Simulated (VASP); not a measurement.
# TiOs (Pm-3m) in VASP: vibrations by perturbation theory with PBEsol

Aim: the vibrations by perturbation theory of TiOs with PBEsol.

Program: VASP 6.6.1. These are calculated values, not measurements. Logs are shortened: lines on timing, memory, paths and dates and some standing lists are left out, and cuts for length are marked.

**1. The cell of the first run**

The structure is cubic, space group Pm-3m (No. 221). The conventional cell has a = 3.062 Å, b = 3.062 Å, c = 3.062 Å, α = 90.00°, β = 90.00°, γ = 90.00°. Within 3.5 Å of Ti (site symmetry m-3m) lie 8 Os at 2.65 Å and 6 Ti at 3.06 Å. Os (site symmetry m-3m) has 8 Ti at 2.65 Å and 6 Os at 3.06 Å within 3.5 Å.

**2. Vibrations by perturbation theory, PBEsol**

File INCAR:

```
  PREC = Accurate
  ENCUT = 520
  EDIFF = 1E-8
  ISMEAR = -1
  SIGMA = 0.15
  LREAL = F
  LASPH = T
  NELM = 100
  ALGO = Normal
  ISIF = 2
  LWAVE = F
  LCHARG = F
  GGA = PS
  NBANDS = 17
  IBRION = 8
  NSW = 1
```

File KPOINTS:

```
Automatic mesh
0
Gamma
  14 14 14
```

File POSCAR:

```
TiOs
1.0
    3.0618553581      0.0000000000      0.0000000000
    0.0000000000      3.0618553581      0.0000000000
    0.0000000000      0.0000000000      3.0618553581
Ti Os
1 1
Direct
    0.5000000000      0.5000000000      0.5000000000
    0.0000000000      0.0000000000      0.0000000000
```

Potentials or basis: VASP PAW PBE potentials, release 64 (Ti_sv, Os).

Started as:

```console
$ cat potpaw_PBE.64/Ti_sv/POTCAR potpaw_PBE.64/Os/POTCAR > POTCAR
$ mpirun -np 1 vasp_std > vasp.out
```

OUTCAR:

```text
PREC = Accurate
   ENCUT = 520
   EDIFF = 1E-8
   ISMEAR = -1
   LREAL = F
   LASPH = T
   NELM = 100
   ISIF = 2
   GGA = PS
   IBRION = 8
   NSW = 1

 ion  position               nearest neighbor table
   1  0.500  0.500  0.500-   2 2.65   2 2.65   2 2.65   2 2.65   2 2.65   2 2.65   2 2.65   2 2.65

   2  0.000  0.000  0.000-   1 2.65   1 2.65   1 2.65   1 2.65   1 2.65   1 2.65   1 2.65   1 2.65

  LATTYP: Found a simple cubic cell.
 ALAT       =     3.0618553581

  Lattice vectors:

 A1 = (   3.0618553581,   0.0000000000,   0.0000000000)
 A2 = (   0.0000000000,   3.0618553581,   0.0000000000)
 A3 = (   0.0000000000,   0.0000000000,   3.0618553581)

Analysis of symmetry for initial positions (statically):
=====================================================================
 Subroutine PRICEL returns:
 Original cell was already a primitive cell.

 Routine SETGRP: Setting up the symmetry group for a
 simple cubic supercell.

 Subroutine GETGRP returns: Found 48 space group operations
 (whereof 48 operations were pure point group operations)
 out of a pool of 48 trial point group operations.

The static configuration has the point symmetry O_h .

Analysis of symmetry for dynamics (positions and initial velocities):
=====================================================================
 Subroutine PRICEL returns:
 Original cell was already a primitive cell.

 Routine SETGRP: Setting up the symmetry group for a
 simple cubic supercell.

 Subroutine GETGRP returns: Found 48 space group operations
 (whereof 48 operations were pure point group operations)
 out of a pool of 48 trial point group operations.

The dynamic configuration has the point symmetry O_h .

 Subroutine INISYM returns: Found 48 space group operations
 (whereof 48 operations are pure point group operations),
 and found     1 'primitive' translations

----------------------------------------------------------------------------------------

                                     Primitive cell

  volume of cell :      28.7048

  direct lattice vectors                    reciprocal lattice vectors
     3.061855358  0.000000000  0.000000000     0.326599360  0.000000000  0.000000000
     0.000000000  3.061855358  0.000000000     0.000000000  0.326599360  0.000000000
     0.000000000  0.000000000  3.061855358     0.000000000  0.000000000  0.326599360

  length of vectors
     3.061855358  3.061855358  3.061855358     0.326599360  0.326599360  0.326599360

  position of ions in fractional coordinates (direct lattice)
     0.500000000  0.500000000  0.500000000
     0.000000000  0.000000000  0.000000000

  ion indices of the primitive-cell ions
   primitive index   ion index
                 1           1
                 2           2

----------------------------------------------------------------------------------------

 KPOINTS: Automatic mesh

Automatic generation of k-mesh.
 Grid dimensions read from file:
 generate k-points for:   14   14   14

 Generating k-lattice:

  Cartesian coordinates                     Fractional coordinates (reciprocal lattice)
     0.023328526  0.000000000  0.000000000     0.071428571  0.000000000  0.000000000
     0.000000000  0.023328526  0.000000000     0.000000000  0.071428571  0.000000000
     0.000000000  0.000000000  0.023328526     0.000000000  0.000000000  0.071428571

  Length of vectors
     0.023328526  0.023328526  0.023328526

[... 69 lines left out ...]
   EFERMI_NEDOS =   21; number of points for ismear=-14 and -15
   IALGO  =     38    algorithm
   IMIX   =      4    mixing-type and parameters
     AMIX     =   0.40;   BMIX     =  1.00
     AMIX_MAG =   1.60;   BMIX_MAG =  1.00
  volume/ion in A,a.u.               =      14.35        96.85
  Fermi-wavevector in a.u.,A,eV,Ry     =   1.451332  2.742620 28.658837  2.106365
  Thomas-Fermi vector in A             =   2.568841
   LORBIT       =      0    0 simple, 1 ext, 2 COOP (PROOUT), +10 PAW based schemes
   GGA     = PS    functional components
   LHFCALC =     F    Hartree Fock is set to
   AEXX    =    0.0000 exact exchange contribution
   IVDW    =     0    specifies the selected vdW correction
   LEPSILON=     F    determine dielectric tensor
   LRPA    =     F    only Hartree local field effects (RPA)
 non-spin polarized calculation
  energy-cutoff  :      520.00
  volume of cell :       28.70
 maximum number of plane-waves:       804
 NGX is ok and might be reduce to    24
   NGX = 11   NGY = 11   NGZ = 11

--------------------------------------- Ionic step        1  -------------------------------------------

 number of electron      20.0000007 magnetization

 Free energy of the ion-electron system (eV)
  ---------------------------------------------------
  ext. energy  EPLUGINS =         0.00000000
  ---------------------------------------------------
  free energy    TOTEN  =       -22.04006065 eV

  energy without entropy =      -22.00477631  energy(sigma->0) =      -22.02241848

 E-fermi :   9.5012     XC(G=0): -13.3222

 val. band max:        9.4938307045   @ k =   0.5000   0.3571   0.0000
 cond. band min:       9.5073536352   @ k =   0.4286   0.4286   0.0000
 fundamental gap:      0.0135229307
 Fermi energy:         9.5012401217

 k-point     1 :       0.0000    0.0000    0.0000
  band No.  band energies     occupation
      1     -47.2328      2.00000
      2     -23.4731      2.00000
      3     -23.4731      2.00000
      4     -23.4731      2.00000
      5       0.8533      2.00000
      6       4.0755      2.00000
[... 457 lines left out ...]
      4     -23.4593      2.00000
      5       3.5859      2.00000
      6       5.1706      2.00000
[... 9 lines left out ...]
     16      14.6924      0.00000
     17      20.4760      0.00000

 [... further k-points ...]
[... 5 lines left out ...]
  --------------------------------------------------------------------------------------
  -------------------------------------------------------------------------------------
  Total       -0.0086081     -0.0086081     -0.0086081      0.0000000     -0.0000000      0.0000000
  in kB       -0.4804654     -0.4804654     -0.4804654      0.0000000     -0.0000000      0.0000000
  external PRESSURE =      -0.4804654 kB  Pullay stress =       0.0000000 kB

 VOLUME and BASIS-vectors are now :
 -----------------------------------------------------------------------------
  energy-cutoff  :      520.00
  volume of cell :       28.70
      direct lattice vectors                 reciprocal lattice vectors
     3.061855358  0.000000000  0.000000000     0.326599360  0.000000000  0.000000000
     0.000000000  3.061855358  0.000000000     0.000000000  0.326599360  0.000000000
     0.000000000  0.000000000  3.061855358     0.000000000  0.000000000  0.326599360

 POSITION                                       TOTAL-FORCE (eV/Angst)
 -----------------------------------------------------------------------------------
      1.53093      1.53093      1.53093         0.000000      0.000000      0.000000
      0.00000      0.00000      0.00000         0.000000      0.000000      0.000000
 -----------------------------------------------------------------------------------
    total drift:                                0.000000      0.000000     -0.000000

  FREE ENERGIE OF THE ION-ELECTRON SYSTEM (eV)
  ---------------------------------------------------
  free  energy   TOTEN  =       -22.0400606491 eV

  energy  without entropy=      -22.0047763125  energy(sigma->0) =      -22.02241848

[... ionic steps 2 to 3 ...]

--------------------------------------- Ionic step        4  -------------------------------------------

------------------------ aborting loop because EDIFF is reached ----------------------------------------

[... ionic steps 5 to 6 ...]

--------------------------------------- Ionic step        7  -------------------------------------------

 Free energy of the ion-electron system (eV)
  ---------------------------------------------------
  ---------------------------------------------------
  free energy    TOTEN  =        -0.20953905 eV

  energy without entropy =       -0.20953900

------------------------ aborting loop because EDIFF is reached ----------------------------------------

 INTERNAL STRAIN TENSOR  FOR ION    2  DIRECTION 1   (eV/Angst):
 -----------------------------------------------------------------------------
     0.06276  0.00000 -0.00000
    -0.00000 -0.02073  0.00000
     0.00000  0.00000 -0.02073

 INTERNAL STRAIN TENSOR FOR ION    2 for displacements in x,y,z  (eV/Angst):
          X           Y           Z          XY          YZ          ZX
  --------------------------------------------------------------------------------
  x     0.00000     0.00000     0.00000     0.00000     0.00000     0.00000
  y     0.00000     0.00000     0.00000     0.00000     0.00000     0.00000
  z     0.00000     0.00000     0.00000     0.00000     0.00000     0.00000

 SECOND DERIVATIVES (NOT SYMMETRIZED)
 ------------------------------------
               1X          1Y          1Z          2X          2Y          2Z
  1X    -7.658506    0.000000    0.000000    7.658506   -0.000000   -0.000000
  1Y     0.000000   -7.658506    0.000000   -0.000000    7.658506   -0.000000
  1Z     0.000000    0.000000   -7.658506   -0.000000   -0.000000    7.658506
  2X     7.637963    0.000000   -0.000000   -7.637963   -0.000000    0.000000
  2Y     0.000000    7.637963   -0.000000   -0.000000   -7.637963    0.000000
  2Z     0.000000   -0.000000    7.637963   -0.000000    0.000000   -7.637963

 Eigenvectors and eigenvalues of the dynamical matrix
 ----------------------------------------------------

   1 f  =    6.993342 THz    43.940464 2PiTHz  233.272779 cm-1    28.922126 meV
             X         Y         Z           dx          dy          dz
      1.530928  1.530928  1.530928    -0.894048   -0.000000   -0.000000
      0.000000  0.000000  0.000000     0.447971    0.000000    0.000000
[... 21 lines left out ...]
   6 f/i=    0.003761 THz     0.023634 2PiTHz    0.125467 cm-1     0.015556 meV
             X         Y         Z           dx          dy          dz
      1.530928  1.530928  1.530928    -0.000000   -0.280422   -0.349344
      0.000000  0.000000  0.000000    -0.000000   -0.559659   -0.697211

--------------------------------------------------------------------------------------------------------

 ELASTIC MODULI CONTR FROM IONIC RELAXATION (kBar)
 Direction    XX          YY          ZZ          XY          YZ          ZX
 --------------------------------------------------------------------------------
 XX           0.0000      0.0000      0.0000      0.0000      0.0000      0.0000
 YY           0.0000      0.0000      0.0000      0.0000      0.0000      0.0000
 ZZ           0.0000      0.0000      0.0000      0.0000      0.0000      0.0000
 XY           0.0000      0.0000      0.0000      0.0000      0.0000      0.0000
 YZ           0.0000      0.0000      0.0000      0.0000      0.0000      0.0000
 ZX           0.0000      0.0000      0.0000      0.0000      0.0000      0.0000
 --------------------------------------------------------------------------------
```

Wall time 11 min (1 thread of Intel Xeon Platinum 8375C at 2.90GHz (Ice Lake), shared host); peak memory 0.45 GiB.

What came out:

```yaml
Highest_phonon_frequency_at_Γ: 233 cm⁻¹
```

Phonon frequencies in cm⁻¹ (negative: imaginary):
```
              q point        frequencies
(0.000, 0.000, 0.000)  0 0 0 233 233 233
```

Caveat: the PAW data sets were made with another functional, which shifts forces and pressure a little; spin-orbit coupling is left out, which moves the levels of the heavy elements.
